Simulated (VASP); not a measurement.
# ErPd (Pm-3m) in VASP: notebook

Runs on ErPd. Level: r2SCAN. Tasks: single point.

Everything below comes from runs of VASP 6.6.1. Logs are shortened: lines on timing, memory, paths and dates and some standing lists are left out, and cuts for length are marked.

## 1. The cell of the first run

It takes space group Pm-3m (No. 221, cubic). The conventional cell has a = 3.453 Å, b = 3.453 Å, c = 3.453 Å, α = 90.00°, β = 90.00°, γ = 90.00°. Er (site symmetry m-3m) has 8 Pd at 2.99 Å and 6 Er at 3.45 Å within 3.9 Å. Within 3.9 Å of Pd (site symmetry m-3m) lie 8 Er at 2.99 Å and 6 Pd at 3.45 Å.

## 2. Single point, r2SCAN, collinear spin, ferromagnetic start

The input, POSCAR:

```
ErPd
1.0
    3.4530626700      0.0000000000      0.0000000000
    0.0000000000      3.4530626700      0.0000000000
    0.0000000000      0.0000000000      3.4530626700
Er Pd
1 1
Direct
    0.0000000000      0.0000000000      0.0000000000
    0.5000000000      0.5000000000      0.5000000000
```

The input, INCAR.step1:

```
SYSTEM = ErPd
PREC = Accurate
ENCUT = 520
ISMEAR = -1
SIGMA = 0.05
LREAL = .FALSE.
LASPH = .TRUE.
NELM = 150
ISPIN = 2
MAGMOM = 3 0
LMAXMIX = 6
NBANDS = 27
GGA = PE
ALGO = Normal
EDIFF = 1E-4
LWAVE = .TRUE.
LCHARG = .FALSE.
```

The input, INCAR.step2:

```
SYSTEM = ErPd
PREC = Accurate
ENCUT = 520
EDIFF = 1E-6
ISMEAR = -1
SIGMA = 0.05
LREAL = .FALSE.
LASPH = .TRUE.
NELM = 150
ALGO = Normal
ISIF = 2
LWAVE = .FALSE.
LCHARG = .FALSE.
ISPIN = 2
MAGMOM = 3 0
LORBIT = 11
LMAXMIX = 6
METAGGA = R2SCAN
LMIXTAU = .TRUE.
NBANDS = 27
ISTART = 1
```

The input, KPOINTS:

```
Automatic mesh
0
G
  11 11 11
  0 0 0
```

Potentials or basis: VASP PAW PBE potentials, release 64 (Er, Pd).

Command:

```console
$ cat potpaw_PBE.64/Er/POTCAR potpaw_PBE.64/Pd/POTCAR > POTCAR
$ cp INCAR.step1 INCAR
$ mpirun -np 1 vasp_std > vasp.out
$ cp INCAR.step2 INCAR
$ mpirun -np 1 vasp_std > vasp.out
```

OUTCAR:

```text
SYSTEM = ErPd
   PREC = Accurate
   ENCUT = 520
   EDIFF = 1E-6
   ISMEAR = -1
   LREAL = .FALSE.
   LASPH = .TRUE.
   NELM = 150
   ISIF = 2
   ISPIN = 2
   LORBIT = 11
   METAGGA = R2SCAN
   ISTART = 1

 ion  position               nearest neighbor table
   1  0.000  0.000  0.000-   2 2.99   2 2.99   2 2.99   2 2.99   2 2.99   2 2.99   2 2.99   2 2.99

   2  0.500  0.500  0.500-   1 2.99   1 2.99   1 2.99   1 2.99   1 2.99   1 2.99   1 2.99   1 2.99

  LATTYP: Found a simple cubic cell.
 ALAT       =     3.4530626700

  Lattice vectors:

 A1 = (   3.4530626700,   0.0000000000,   0.0000000000)
 A2 = (   0.0000000000,   3.4530626700,   0.0000000000)
 A3 = (   0.0000000000,   0.0000000000,   3.4530626700)

Analysis of symmetry for initial positions (statically):
=====================================================================
 Subroutine PRICEL returns:
 Original cell was already a primitive cell.

 Routine SETGRP: Setting up the symmetry group for a
 simple cubic supercell.

 Subroutine GETGRP returns: Found 48 space group operations
 (whereof 48 operations were pure point group operations)
 out of a pool of 48 trial point group operations.

The static configuration has the point symmetry O_h .

Analysis of symmetry for dynamics (positions and initial velocities):
=====================================================================
 Subroutine PRICEL returns:
 Original cell was already a primitive cell.

 Routine SETGRP: Setting up the symmetry group for a
 simple cubic supercell.

 Subroutine GETGRP returns: Found 48 space group operations
 (whereof 48 operations were pure point group operations)
 out of a pool of 48 trial point group operations.

The dynamic configuration has the point symmetry O_h .

Analysis of structural, dynamic, and magnetic symmetry:
=====================================================================
 Subroutine PRICEL returns:
 Original cell was already a primitive cell.

 Routine SETGRP: Setting up the symmetry group for a
 simple cubic supercell.

 Subroutine GETGRP returns: Found 48 space group operations
 (whereof 48 operations were pure point group operations)
 out of a pool of 48 trial point group operations.

The overall configuration has the point symmetry O_h .

 Subroutine INISYM returns: Found 48 space group operations
 (whereof 48 operations are pure point group operations),
 and found     1 'primitive' translations

----------------------------------------------------------------------------------------

                                     Primitive cell

  volume of cell :      41.1731

  direct lattice vectors                    reciprocal lattice vectors
     3.453062670  0.000000000  0.000000000     0.289597988  0.000000000  0.000000000
     0.000000000  3.453062670  0.000000000     0.000000000  0.289597988  0.000000000
     0.000000000  0.000000000  3.453062670     0.000000000  0.000000000  0.289597988

  length of vectors
     3.453062670  3.453062670  3.453062670     0.289597988  0.289597988  0.289597988

  position of ions in fractional coordinates (direct lattice)
     0.000000000  0.000000000  0.000000000
     0.500000000  0.500000000  0.500000000

  ion indices of the primitive-cell ions
   primitive index   ion index
                 1           1
                 2           2

----------------------------------------------------------------------------------------

 KPOINTS: Automatic mesh

Automatic generation of k-mesh.
 Grid dimensions read from file:
 generate k-points for:   11   11   11

 Generating k-lattice:

  Cartesian coordinates                     Fractional coordinates (reciprocal lattice)
     0.026327090  0.000000000  0.000000000     0.090909091  0.000000000  0.000000000
     0.000000000  0.026327090  0.000000000     0.000000000  0.090909091  0.000000000
     0.000000000  0.000000000  0.026327090     0.000000000  0.000000000  0.090909091

  Length of vectors
     0.026327090  0.026327090  0.026327090

  Shift w.r.t. Gamma in fractional coordinates (k-lattice)
     0.000000000  0.000000000  0.000000000

 Subroutine IBZKPT returns following result:
 ===========================================

 Found     56 irreducible k-points:

 Following reciprocal coordinates:
            Coordinates               Weight
  0.000000  0.000000  0.000000      1.000000
  0.090909  0.000000  0.000000      6.000000
  0.181818  0.000000  0.000000      6.000000
  0.272727  0.000000  0.000000      6.000000
  0.363636  0.000000  0.000000      6.000000
  0.454545  0.000000  0.000000      6.000000
[... 16 lines left out ...]
  0.181818  0.090909  0.090909     24.000000
  0.272727  0.090909  0.090909     24.000000
 [... further k-points ...]
   k-points           NKPTS =     56   k-points in BZ     NKDIM =     56   number of bands    NBANDS=     27
   number of dos      NEDOS =    301   number of ions     NIONS =      2
   total plane-waves  NPLWV =  21952
   dimension x,y,z NGX =    28 NGY =   28 NGZ =   28
   dimension x,y,z NGXF=    56 NGYF=   56 NGZF=   56
   ions per type =               1   1
   NGX,Y,Z   is equivalent  to a cutoff of  13.48, 13.48, 13.48 a.u.
   NGXF,Y,Z  is equivalent  to a cutoff of  26.96, 26.96, 26.96 a.u.
 SYSTEM =  ErPd
   PREC   = accura    normal or accurate (medium, high low for compatibility)
   ISTART =      1    job   : 0-new  1-cont  2-samecut
   ICHARG =      0    charge: 1-file 2-atom 10-const
   ISPIN  =      2    spin polarized calculation?
   LNONCOLLINEAR =      F non collinear calculations
   LSORBIT =      F    spin-orbit coupling
   LASPH  =      T    aspherical Exc in radial PAW
   ENCUT  =  520.0 eV  38.22 Ry    6.18 a.u.   6.42  6.42  6.42*2*pi/ulx,y,z
   NELM   =    150;   NELMIN=  2; NELMDL=  0     # of ELM steps
   EDIFF  = 0.1E-05   stopping-criterion for ELM
   LREAL  =      F    real-space projection
   EDIFFG = 0.1E-04   stopping-criterion for IOM
   NSW    =      0    number of steps for IOM
   IBRION =     -1    ionic relax: 0-MD 1-quasi-New 2-CG
   NFREE  =      0    steps in history (QN), initial steepest desc. (CG)
   ISIF   =      2    stress and relaxation
   ISYM   =      2    0-nonsym 1-usesym 2-fastsym
   POTIM  = 0.5000    time-step for ionic-motion
   TEBEG  =    0.0;   TEEND  =   0.0 temperature during run
   PSTRESS=    0.0 pullay stress
   NELECT =      32.0000    total number of electrons
   NUPDOWN=      -1.0000    fix difference up-down
   EMIN   =  10.00;   EMAX   =-10.00  energy-range for DOS
   EFERMI =   0.00;   METHOD = LEGACY
   ISMEAR =    -1;   SIGMA  =   0.05  broadening in eV -4-tet -1-fermi 0-gaus
   EFERMI_NEDOS =   21; number of points for ismear=-14 and -15
   IALGO  =     38    algorithm
   IMIX   =      4    mixing-type and parameters
     AMIX     =   0.40;   BMIX     =  1.00
     AMIX_MAG =   1.60;   BMIX_MAG =  1.00
  volume/ion in A,a.u.               =      20.59       138.92
  Fermi-wavevector in a.u.,A,eV,Ry     =   1.505175  2.844369 30.824708  2.265552
  Thomas-Fermi vector in A             =   2.616058
   LORBIT       =     11    0 simple, 1 ext, 2 COOP (PROOUT), +10 PAW based schemes
   METAGGA = R2SCAN    functional components
   LHFCALC =     F    Hartree Fock is set to
   AEXX    =    0.0000 exact exchange contribution
   IVDW    =     0    specifies the selected vdW correction
   LEPSILON=     F    determine dielectric tensor
   LRPA    =     F    only Hartree local field effects (RPA)
 spin polarized calculation
  energy-cutoff  :      520.00
  volume of cell :       41.17
 maximum number of plane-waves:      1141
 NGX is ok and might be reduce to    28
   NGX = 13   NGY = 13   NGZ = 13

 number of electron      32.0000027 magnetization       2.8274501

 Free energy of the ion-electron system (eV)
  ---------------------------------------------------
  ext. energy  EPLUGINS =         0.00000000
  ---------------------------------------------------
  free energy    TOTEN  =       -61.24485395 eV

  energy without entropy =      -61.22466945  energy(sigma->0) =      -61.23476170

 E-fermi :   5.9317     XC(G=0): -12.6485

 val. band max:        5.9308432388   @ k =   0.4545   0.4545   0.0909
 cond. band min:       5.9420545294   @ k =   0.4545   0.4545   0.0000
 fundamental gap:      0.0112112906
 Fermi energy:         5.9317235274

 spin component 1

 k-point     1 :       0.0000    0.0000    0.0000
  band No.  band energies     occupation
      1     -46.5558      1.00000
      2     -19.5815      1.00000
      3     -19.5815      1.00000
      4     -19.5814      1.00000
      5      -0.9823      1.00000
      6       0.5221      1.00000
[... 19 lines left out ...]
     26      20.4772      0.00000
     27      21.3011      0.00000

 k-point     2 :       0.0909    0.0000    0.0000
  band No.  band energies     occupation
      1     -46.5543      1.00000
      2     -19.6142      1.00000
      3     -19.5793      1.00000
      4     -19.5793      1.00000
      5      -0.8245      1.00000
      6       0.5012      1.00000
[... 19 lines left out ...]
     26      20.6134      0.00000
     27      20.9315      0.00000

 k-point     3 :       0.1818    0.0000    0.0000
  band No.  band energies     occupation
      1     -46.5502      1.00000
      2     -19.7010      1.00000
      3     -19.5736      1.00000
      4     -19.5735      1.00000
      5      -0.3691      1.00000
      6       0.4572      1.00000
[... 594 lines left out ...]
      1     -46.5473      1.00000
      2     -19.6952      1.00000
      3     -19.6043      1.00000
      4     -19.6003      1.00000
      5      -0.0947      1.00000
      6       0.4652      1.00000
[... 19 lines left out ...]
     26      20.0440      0.00000
     27      21.2669      0.00000

 k-point    24 :       0.2727    0.0909    0.0909
  band No.  band energies     occupation
      1     -46.5421      1.00000
      2     -19.8044      1.00000
      3     -19.5947      1.00000
      4     -19.5925      1.00000
      5       0.4306      1.00000
      6       0.5099      1.00000
[... 19 lines left out ...]
     26      19.4227      0.00000
     27      21.3927      0.00000

 [... further k-points ...]

 spin component 2

 k-point     1 :       0.0000    0.0000    0.0000
  band No.  band energies     occupation
      1     -44.9681      1.00000
      2     -18.4812      1.00000
      3     -18.4812      1.00000
      4     -18.4810      1.00000
      5      -0.8810      1.00000
      6       1.2610      1.00000
[... 19 lines left out ...]
     26      20.7443      0.00000
     27      21.5918      0.00000

 k-point     2 :       0.0909    0.0000    0.0000
  band No.  band energies     occupation
      1     -44.9663      1.00000
      2     -18.5184      1.00000
      3     -18.4788      1.00000
      4     -18.4786      1.00000
      5      -0.7203      1.00000
      6       1.3022      1.00000
[... 19 lines left out ...]
     26      20.8351      0.00000
     27      21.1861      0.00000

 k-point     3 :       0.1818    0.0000    0.0000
  band No.  band energies     occupation
      1     -44.9617      1.00000
      2     -18.6171      1.00000
      3     -18.4724      1.00000
      4     -18.4723      1.00000
      5      -0.2574      1.00000
      6       1.4170      1.00000
[... 594 lines left out ...]
      1     -44.9583      1.00000
      2     -18.6105      1.00000
      3     -18.5074      1.00000
      4     -18.5025      1.00000
      5       0.0202      1.00000
      6       1.5452      1.00000
[... 19 lines left out ...]
     26      20.2376      0.00000
     27      21.4689      0.00000

 k-point    24 :       0.2727    0.0909    0.0909
  band No.  band energies     occupation
      1     -44.9523      1.00000
      2     -18.7342      1.00000
      3     -18.4966      1.00000
      4     -18.4939      1.00000
      5       0.6623      1.00000
      6       1.6839      1.00000
[... 19 lines left out ...]
     26      19.6119      0.00000
     27      21.5902      0.00000

 [... further k-points ...]

------------------------ aborting loop because EDIFF is reached ----------------------------------------

  FORCE on cell =-STRESS in cart. coord.  units (eV):
  Direction    XX          YY          ZZ          XY          YZ          ZX
  --------------------------------------------------------------------------------------
  -------------------------------------------------------------------------------------
  Total        0.2229111      0.2229111      0.2229111      0.0000000     -0.0000000      0.0000000
  in kB        8.6741880      8.6741880      8.6741880      0.0000000     -0.0000000      0.0000000
  external PRESSURE =       8.6741880 kB  Pullay stress =       0.0000000 kB

 VOLUME and BASIS-vectors are now :
 -----------------------------------------------------------------------------
  energy-cutoff  :      520.00
  volume of cell :       41.17
      direct lattice vectors                 reciprocal lattice vectors
     3.453062670  0.000000000  0.000000000     0.289597988  0.000000000  0.000000000
     0.000000000  3.453062670  0.000000000     0.000000000  0.289597988  0.000000000
     0.000000000  0.000000000  3.453062670     0.000000000  0.000000000  0.289597988

 POSITION                                       TOTAL-FORCE (eV/Angst)
 -----------------------------------------------------------------------------------
      0.00000      0.00000      0.00000         0.000000      0.000000      0.000000
      1.72653      1.72653      1.72653         0.000000      0.000000      0.000000
 -----------------------------------------------------------------------------------
    total drift:                               -0.000000      0.000000      0.000000

  FREE ENERGIE OF THE ION-ELECTRON SYSTEM (eV)
  ---------------------------------------------------
  free  energy   TOTEN  =       -61.2448539461 eV

  energy  without entropy=      -61.2246694458  energy(sigma->0) =      -61.23476170

 total charge

# of ion       s       p       d       f       tot
--------------------------------------------------
    1        2.116   5.779   0.455  11.096  19.446
    2        0.653   0.360   8.527   0.000   9.539
--------------------------------------------------
tot          2.769   6.138   8.982  11.096  28.985

 magnetization (x)

# of ion       s       p       d       f       tot
--------------------------------------------------
    1        0.003  -0.033   0.019   2.794   2.783
    2       -0.006  -0.004  -0.005   0.000  -0.015
--------------------------------------------------
tot         -0.003  -0.037   0.015   2.794   2.768
```

It took 8.4 min on 1 thread of Intel Xeon 6975P-C (Granite Rapids), shared host; peak memory 0.27 GiB.

Results:

```yaml
Free_energy: -61.2449 eV
Pressure: 0.9 GPa
Net_moment: 2.83 μB per cell
Site_moments: Er +2.78; Pd -0.01 μB
Valence_electrons_inside_the_program's_atomic_spheres: Er 19.45; Pd 9.54
```

Levels at points of the mesh, in eV from the Fermi level:
Spin up:
```
           k point  band 13  band 14  band 15  band 16  band 17  band 18  band 19  band 20  band 21  band 22
(0.00, 0.00, 0.00)    -4.17    -4.17    -3.03    -3.03    -3.03     1.85     1.85     6.00     6.00     6.00
```
Spin down:
```csv
k point,band 10,band 11,band 12,band 13,band 14,band 15,band 16,band 17,band 18,band 19
"(0.00, 0.00, 0.00)",-3.03,-3.03,-2.69,-2.69,-2.68,0.14,0.14,0.15,2.04,2.04
```

Caveat: the magnetic or orbital state may not be the lowest; the PAW data sets were made with another functional, which shifts forces and pressure a little; spin-orbit coupling is left out, which moves the levels of the heavy elements; semilocal functionals describe open f shells poorly, which spoils levels, moments and volumes. The state reached can hang on the start; a lower one may exist.

## 3. Single point, r2SCAN, collinear spin, ferromagnetic start (19.36 Å³/atom)

This run uses another cell than the first one, of 19.36 Å³/atom.

The input, POSCAR:

```
ErPd
1.0
    3.3831718646      0.0000000000      0.0000000000
    0.0000000000      3.3831718646      0.0000000000
    0.0000000000      0.0000000000      3.3831718646
Er Pd
1 1
Direct
    0.0000000000      0.0000000000      0.0000000000
    0.5000000000      0.5000000000      0.5000000000
```

The input, INCAR.step1:

```
SYSTEM = ErPd
PREC = Accurate ; ENCUT = 520
ISMEAR = -1 ; SIGMA = 0.05
LREAL = .False. ; LASPH = .True.
NELM = 150 ; ISPIN = 2
MAGMOM = 3 0 ; LMAXMIX = 6
NBANDS = 27 ; GGA = PE
ALGO = Normal ; EDIFF = 1E-4
LWAVE = .True. ; LCHARG = .False.
```

The input, INCAR.step2:

```
SYSTEM = ErPd
PREC = Accurate ; ENCUT = 520
EDIFF = 1E-6 ; ISMEAR = -1
SIGMA = 0.05 ; LREAL = .False.
LASPH = .True. ; NELM = 150
ALGO = Normal ; ISIF = 2
LWAVE = .False. ; LCHARG = .True.
ISPIN = 2 ; MAGMOM = 3 0
LORBIT = 11 ; LMAXMIX = 6
METAGGA = R2SCAN ; LMIXTAU = .True.
LELF = .True. ; LVHAR = .True.
NBANDS = 27 ; ISTART = 1
```

The input, KPOINTS:

```
Automatic mesh
0
Gamma
  11 11 11
  0 0 0
```

Potentials or basis: VASP PAW PBE potentials, release 64 (Er, Pd).

Command:

```console
$ cat potpaw_PBE.64/Er/POTCAR potpaw_PBE.64/Pd/POTCAR > POTCAR
$ cp INCAR.step1 INCAR
$ mpirun -np 1 vasp_std > vasp.out
$ cp INCAR.step2 INCAR
$ mpirun -np 1 vasp_std > vasp.out
```

Run time: 8.6 min. Hardware: 1 thread of Intel Xeon 6975P-C (Granite Rapids), shared host; peak memory 0.27 GiB.

The run converged. Its results:

- Free energy: -61.1791 eV
- Pressure: 8.0 GPa
- Net moment: 2.83 μB per cell
- Site moments: Er +2.79; Pd -0.01 μB
- Valence electrons inside the program's atomic spheres: Er 19.50; Pd 9.63

Levels at points of the mesh, in eV from the Fermi level:
Spin up:
```
           k point  band 14  band 15  band 16  band 17  band 18  band 19  band 20  band 21
(0.00, 0.00, 0.00)    -4.17    -3.24    -3.24    -3.24     1.87     1.87     6.28     6.28
```
Spin down:
| k point | band 12 | band 13 | band 14 | band 15 | band 16 | band 17 |
| --- | --- | --- | --- | --- | --- | --- |
| (0.00, 0.00, 0.00) | -2.68 | -2.68 | -2.68 | 0.15 | 0.15 | 0.16 |

Caveat: the magnetic or orbital state may not be the lowest; the cell stands under pressure; the PAW data sets were made with another functional, which shifts forces and pressure a little; spin-orbit coupling is left out, which moves the levels of the heavy elements; semilocal functionals describe open f shells poorly, which spoils levels, moments and volumes.
